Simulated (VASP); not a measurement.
# Li24Se11 (a cell with a defect) (V_Se, layer 2) in VASP: single point with PBE

Aim: the single point of Li24Se11 (a cell with a defect) (V_Se, layer 2) with PBE.

All numbers are computed with VASP 6.6.1; they aren't measurements. Logs are shortened: lines on timing, memory, paths and dates and some standing lists are left out, and cuts for length are marked.

**1. The cell of the first run**

The cell holds a defect, 35 atoms: a = 8.418 Å, b = 8.418 Å, c = 22.000 Å, α = 90.00°, β = 90.00°, γ = 120.00°.

**2. Single point, PBE, collinear spin**

Contents of INCAR:

```
  PREC = Accurate
  ENCUT = 520
  EDIFF = 1E-7
  ISMEAR = -1
  SIGMA = 0.01
  LREAL = Auto
  LASPH = True
  NELM = 150
  ALGO = Normal
  ISIF = 2
  LWAVE = False
  LCHARG = False
  ISPIN = 2
  MAGMOM = 0.03 0.04 0 0.05 0.03 0 0 0 0 0.05 0 0.01 0 0.04 0 0.05 0 0 0 0.04 0.01 0 0 0 0.01 0.01 0.01 0.01 0.01 0.01 0.01 0.01 0.01 0.01 0.01
  LORBIT = 11
  NUPDOWN = 2.0
  GGA = PE
  NBANDS = 96
  NCORE = 4
```

Contents of KPOINTS:

```
regular mesh
0
Gamma
  2 2 1
```

Contents of POSCAR:

```
Li24Se11
1.0
    8.4175240000      0.0000000000      0.0000000000
   -4.2087620000      7.2897900000      0.0000000000
    0.0000000000      0.0000000000     22.0000000000
Li Se
24 11
Direct
    0.3320760200      0.1651776600      0.3806241000
   -0.0161982000     -0.0092065500      0.5409313200
    0.1660601100      0.3312280200      0.6901785200
    0.1580431400      0.3392527800      0.4583045900
    0.3323522300      0.1649559900      0.6184201800
   -0.0005191600     -0.0012294600      0.3090455700
    0.3350833000      0.6665382300      0.3815742700
   -0.0010961100      0.4983665500      0.5417595400
    0.1660755600      0.8324133300      0.6901731900
    0.1581656900      0.8168808500      0.4583861400
    0.3293164600      0.6634541200      0.6176819200
   -0.0012510700      0.4984918200      0.3121378300
    0.8307153700      0.1621892300      0.3815678000
    0.5066067800     -0.0093059300      0.5409737500
    0.6648392900      0.3312098500      0.6901699100
    0.6804622300      0.3391316000      0.4583850500
    0.8338497700      0.1679771100      0.6176889600
    0.4984207400     -0.0011973700      0.3090780500
    0.8306514600      0.6665744500      0.3816304500
    0.5065437300      0.5135694000      0.5409240500
    0.6656711600      0.8316016100      0.6870861600
    0.6655785400      0.8317704100      0.4575020800
    0.8337855600      0.6634991100      0.6176888600
    0.4984641700      0.4977585400      0.3090342300
    0.0006016200     -0.0008831100      0.6580684900
    0.1662232300      0.3310282200      0.3411177500
   -0.0010271100      0.4982974500      0.6608452300
    0.1662597200      0.8333849900      0.3412148700
    0.3322279400      0.6650206400      0.4996279100
    0.4982189200     -0.0009398600      0.6580835600
    0.6638607400      0.3309854300      0.3412141000
    0.8322942200      0.1650612300      0.4996319300
    0.4981795300      0.4967121000      0.6580625300
    0.6654787900      0.8317651000      0.3384440100
    0.8322713700      0.6650345000      0.4996477900
```

Potentials or basis: VASP PAW PBE potentials, release 64 (Li_sv, Se).

Started as:

```sh
$ cat potpaw_PBE.64/Li_sv/POTCAR potpaw_PBE.64/Se/POTCAR > POTCAR
$ mpirun -np 4 vasp_std > vasp.out
```

OUTCAR:

```text
PREC = Accurate
   ENCUT = 520
   EDIFF = 1E-7
   ISMEAR = -1
   LREAL = Auto
   LASPH = True
   NELM = 150
   ISIF = 2
   ISPIN = 2
   LORBIT = 11
   NUPDOWN = 2.0
   GGA = PE

 ion  position               nearest neighbor table
   1  0.332  0.165  0.381-  31 2.57  28 2.57  26 2.57
   2  0.984  0.991  0.541-  35 2.54  32 2.54  25 2.58
   3  0.166  0.331  0.690-  27 2.52  25 2.52  33 2.52
   4  0.158  0.339  0.458-  32 2.54  29 2.54  26 2.58
   5  0.332  0.165  0.618-  33 2.57  25 2.57  30 2.57
   6  0.999  0.999  0.309-  34 2.52  28 2.52  26 2.52
   7  0.335  0.667  0.382-  34 2.59  29 2.60  26 2.60  28 2.60
   8  0.999  0.498  0.542-  35 2.60  32 2.60  29 2.60  27 2.62
   9  0.166  0.832  0.690-  27 2.52  30 2.52  25 2.52
  10  0.158  0.817  0.458-  35 2.54  29 2.54  28 2.58
  11  0.329  0.663  0.618-  27 2.59  29 2.60  33 2.60  30 2.60
  12  0.999  0.498  0.312-  26 2.52  31 2.52  28 2.52
  13  0.831  0.162  0.382-  34 2.59  32 2.60  26 2.60  31 2.60
  14  0.507  0.991  0.541-  29 2.54  32 2.54  30 2.58
  15  0.665  0.331  0.690-  27 2.52  30 2.52  33 2.52
  16  0.680  0.339  0.458-  32 2.54  35 2.55  31 2.58
  17  0.834  0.168  0.618-  27 2.59  32 2.60  25 2.60  30 2.60
[... 17 lines left out ...]
  33  0.498  0.497  0.658-   3 2.52  15 2.52  21 2.52   5 2.57  20 2.58  23 2.60  11 2.60
  34  0.665  0.832  0.338-   6 2.52  24 2.52  18 2.52   7 2.59  13 2.59  19 2.59  22 2.62
  35  0.832  0.665  0.500-  20 2.54   2 2.54  10 2.54  16 2.55  19 2.60  23 2.60   8 2.60  22 2.60

  LATTYP: Found a hexagonal cell.
 ALAT       =     8.4175240000
 C/A-ratio  =     2.6135951617

  Lattice vectors:

 A1 = (   8.4175240000,   0.0000000000,   0.0000000000)
 A2 = (  -4.2087620000,   7.2897900000,   0.0000000000)
 A3 = (   0.0000000000,   0.0000000000,  22.0000000000)

Analysis of symmetry for initial positions (statically):
=====================================================================
 Subroutine PRICEL returns:
 Original cell was already a primitive cell.

 Routine SETGRP: Setting up the symmetry group for a
 hexagonal supercell.

 Subroutine GETGRP returns: Found  1 space group operations
 (whereof  1 operations were pure point group operations)
 out of a pool of 24 trial point group operations.

The static configuration has the point symmetry C_1 .

Analysis of symmetry for dynamics (positions and initial velocities):
=====================================================================
 Subroutine PRICEL returns:
 Original cell was already a primitive cell.

 Routine SETGRP: Setting up the symmetry group for a
 hexagonal supercell.

 Subroutine GETGRP returns: Found  1 space group operations
 (whereof  1 operations were pure point group operations)
 out of a pool of 24 trial point group operations.
[... 204 lines left out ...]
  free energy    TOTEN  =      -122.23657897 eV

  energy without entropy =     -122.23649014  energy(sigma->0) =     -122.23653455

 E-fermi :  -1.9046     XC(G=0):  -4.4600

 val. band max:        0.9965160160   @ k =   0.0000   0.0000   0.0000
 cond. band min:      -0.0719635029   @ k =   0.0000   0.0000   0.0000
 fundamental gap:     -1.0684795189
 Fermi energy:         1.0562504533

 spin component 1

 k-point     1 :       0.0000    0.0000    0.0000
  band No.  band energies     occupation
      1     -47.1357      1.00000
      2     -47.1351      1.00000
      3     -47.1349      1.00000
      4     -47.1343      1.00000
      5     -47.1338      1.00000
      6     -47.1338      1.00000
[... 325 lines left out ...]
     80       2.6705      0.00000
     81       2.7142      0.00000
 Fermi energy:        -1.9046321928

 spin component 2

 k-point     1 :       0.0000    0.0000    0.0000
  band No.  band energies     occupation
      1     -47.1334      1.00000
      2     -47.1329      1.00000
      3     -47.1328      1.00000
      4     -47.1321      1.00000
      5     -47.1317      1.00000
      6     -47.1316      1.00000
[... 325 lines left out ...]
     80       2.9057      0.00000
     81       2.9066      0.00000
 [bands above 81 left out]

------------------------ aborting loop because EDIFF is reached ----------------------------------------

  FORCE on cell =-STRESS in cart. coord.  units (eV):
  Direction    XX          YY          ZZ          XY          YZ          ZX
  --------------------------------------------------------------------------------------
  -------------------------------------------------------------------------------------
  Total        1.5690270      1.5549621     -0.1252096     -0.0042298      0.0007187     -0.0158623
  in kB        1.8621683      1.8454757     -0.1486025     -0.0050201      0.0008530     -0.0188259
  external PRESSURE =       1.1863472 kB  Pullay stress =       0.0000000 kB

 VOLUME and BASIS-vectors are now :
 -----------------------------------------------------------------------------
  energy-cutoff  :      520.00
  volume of cell :     1349.96
      direct lattice vectors                 reciprocal lattice vectors
     8.417524000  0.000000000  0.000000000     0.118799780  0.068589081  0.000000000
    -4.208762000  7.289790000  0.000000000     0.000000000  0.137178163  0.000000000
     0.000000000  0.000000000 22.000000000     0.000000000  0.000000000  0.045454545

 POSITION                                       TOTAL-FORCE (eV/Angst)
 -----------------------------------------------------------------------------------
      2.10006      1.20411      8.37373         0.001465      0.000976      0.012833
      4.11116      7.22268     11.90049         0.003676      0.000763      0.002167
      0.00376      2.41458     15.18393        -0.001650      0.002957      0.001305
     -0.09750      2.47308     10.08270         0.002409     -0.002494     -0.000272
      2.10332      1.20249     13.60524         0.000398     -0.001460     -0.006488
      4.20957      7.28083      6.79900        -0.000362     -0.001186     -0.001045
[... 27 lines left out ...]
      2.10098      6.06339      7.44577         0.001675      0.000148     -0.003279
      4.20669      4.84796     10.99225        -0.001110      0.007447      0.004443
 -----------------------------------------------------------------------------------
    total drift:                                0.008093      0.067818     -0.010331

  FREE ENERGIE OF THE ION-ELECTRON SYSTEM (eV)
  ---------------------------------------------------
  free  energy   TOTEN  =      -122.2365789684 eV

  energy  without entropy=     -122.2364901411  energy(sigma->0) =     -122.23653455

 total charge

# of ion       s       p       d       tot
------------------------------------------
    1        2.019   0.051   0.000   2.070
    2        2.021   0.054   0.000   2.075
    3        2.019   0.050   0.000   2.069
    4        2.021   0.054   0.000   2.075
    5        2.019   0.051   0.000   2.070
    6        2.019   0.050   0.000   2.069
[... 27 lines left out ...]
   34        1.420   2.499   0.004   3.923
   35        1.426   2.495   0.007   3.928
--------------------------------------------------
tot         64.129  28.690   0.055  92.873

 magnetization (x)

# of ion       s       p       d       tot
------------------------------------------
    1        0.003   0.007   0.000   0.010
    2        0.005   0.010   0.000   0.015
    3        0.000   0.000   0.000   0.001
    4        0.005   0.010   0.000   0.015
    5        0.003   0.007   0.000   0.010
    6        0.000   0.000   0.000   0.001
[... 27 lines left out ...]
   34        0.001   0.005   0.000   0.006
   35        0.007  -0.003   0.004   0.008
--------------------------------------------------
tot          0.089   0.087   0.018   0.194
```

OSZICAR:

```text
N       E                     dE             d eps       ncg     rms          rms(c)
DAV:   1     0.113516070310E+04    0.11352E+04   -0.55023E+04  1712   0.127E+03
DAV:   2     0.109387178231E+03   -0.10258E+04   -0.96403E+03  1816   0.330E+02
DAV:   3    -0.762340130451E+02   -0.18562E+03   -0.18423E+03  2192   0.114E+02
[... 24 lines left out ...]
DAV:  28    -0.122236571911E+03    0.39926E-05   -0.13902E-06  1440   0.226E-03    0.397E-04
DAV:  29    -0.122236573686E+03   -0.17753E-05   -0.28366E-07  1312   0.117E-03    0.271E-04
DAV:  30    -0.122236578053E+03   -0.43661E-05   -0.18524E-07  1224   0.963E-04    0.124E-04
DAV:  31    -0.122236578884E+03   -0.83162E-06   -0.98116E-08  1248   0.751E-04    0.132E-04
DAV:  32    -0.122236578968E+03   -0.84246E-07   -0.14928E-08  1296   0.295E-04
   1 F= -.12223658E+03 E0= -.12223653E+03  d E =-.888273E-04  mag=     2.0000
```

It took 9.8 min on 4 MPI ranks of Intel Xeon 6975P-C (Granite Rapids), shared host; peak memory 0.65 GiB.

What came out:

- Free energy: -122.2366 eV
- Largest force: 0.016 eV/Å
- Net moment: 2.00 μB per cell
- Valence electrons inside the program's atomic spheres: Li 2.07, 2.08; Se 3.92, 3.93

Forces in eV/Å, atoms in the order of the input:
```
Li   0.001  0.001  0.013
Li   0.004  0.001  0.002
Li  -0.002  0.003  0.001
Li   0.002 -0.002  0.000
Li   0.000 -0.001 -0.006
Li   0.000 -0.001 -0.001
Li   0.000 -0.001  0.002
Li   0.001 -0.002  0.005
Li   0.000  0.001  0.002
Li   0.001 -0.002 -0.001
Li  -0.002 -0.003 -0.002
Li  -0.001 -0.004 -0.007
Li   0.000 -0.005  0.002
Li  -0.004  0.000  0.001
Li   0.001  0.002  0.001
Li  -0.004 -0.003  0.000
Li  -0.001 -0.001 -0.002
Li   0.002 -0.002 -0.001
Li   0.000 -0.001  0.002
Li  -0.001 -0.006  0.002
Li  -0.001  0.000  0.007
Li   0.000 -0.002 -0.002
Li   0.000 -0.004 -0.002
Li   0.001  0.002  0.000
Se  -0.012  0.002  0.000
Se   0.001  0.000 -0.009
Se   0.000 -0.003  0.003
Se  -0.003 -0.009 -0.013
Se   0.000  0.007  0.005
Se   0.015  0.004  0.000
Se   0.000  0.000 -0.009
Se  -0.001  0.006  0.005
Se   0.002  0.015  0.002
Se   0.002  0.000 -0.003
Se  -0.001  0.007  0.004
```

Caveat: the k points lie up to 0.43 Å⁻¹ apart; the cutoff is under 1.25 times the usual one of these potentials, so pressure, stress and relaxed cells hold a basis-set (Pulay) error; the moment is held away from its start; the total moment is fixed, so each spin has its own Fermi level.
